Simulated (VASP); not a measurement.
**Zr2Zn: equation of state with PBE**

Zr2Zn:

```
Zr Zn
1.0
    -1.64365    1.64365    5.66975
     1.64365   -1.64365    5.66975
     1.64365    1.64365   -5.66975
Zr Zn
2 1
Direct
  0.34386 0.34386 0.00000
  0.65614 0.65614 0.00000
  0.00000 0.00000 0.00000
```

The cell comes from a database or a generator and needn't be the stable form of this composition.

- Program: VASP 6.6.1
- Task: equation of state
- Functional: PBE
- Potentials or basis: VASP PAW PBE potentials, release 64 (Zr_sv, Zn)
- Cutoff: 520 eV
- k mesh: 11 × 11 × 11
- Occupations: fermi-dirac, width 0.05 eV
- Spin: no spin polarisation
- Further INCAR settings: ALGO = Normal; EDIFF = 1e-07; NBANDS = 25

```yaml
Equilibrium_volume: 20.54 Å³/atom
Bulk_modulus_at_fixed_shape_and_positions: 99 GPa
Pressure_derivative_of_the_bulk_modulus: 3.8
```

Energy against volume, from the lowest point:
| volume (Å³/atom) | energy (meV/atom) |
| --- | --- |
| 19.198 | 30.04 |
| 19.606 | 13.95 |
| 20.015 | 4.13 |
| 20.423 | 0.00 |
| 20.832 | 1.06 |
| 21.240 | 6.83 |
| 21.648 | 16.88 |

All runs of the series together: 50 min on 1 thread of Intel(R) Xeon(R) Platinum 8559C (Emerald Rapids), with other jobs on the host.

Caveat: the cell was scaled at fixed shape and fractional positions, which overstates the stiffness of a crystal with free parameters, most of all of layers and chains.
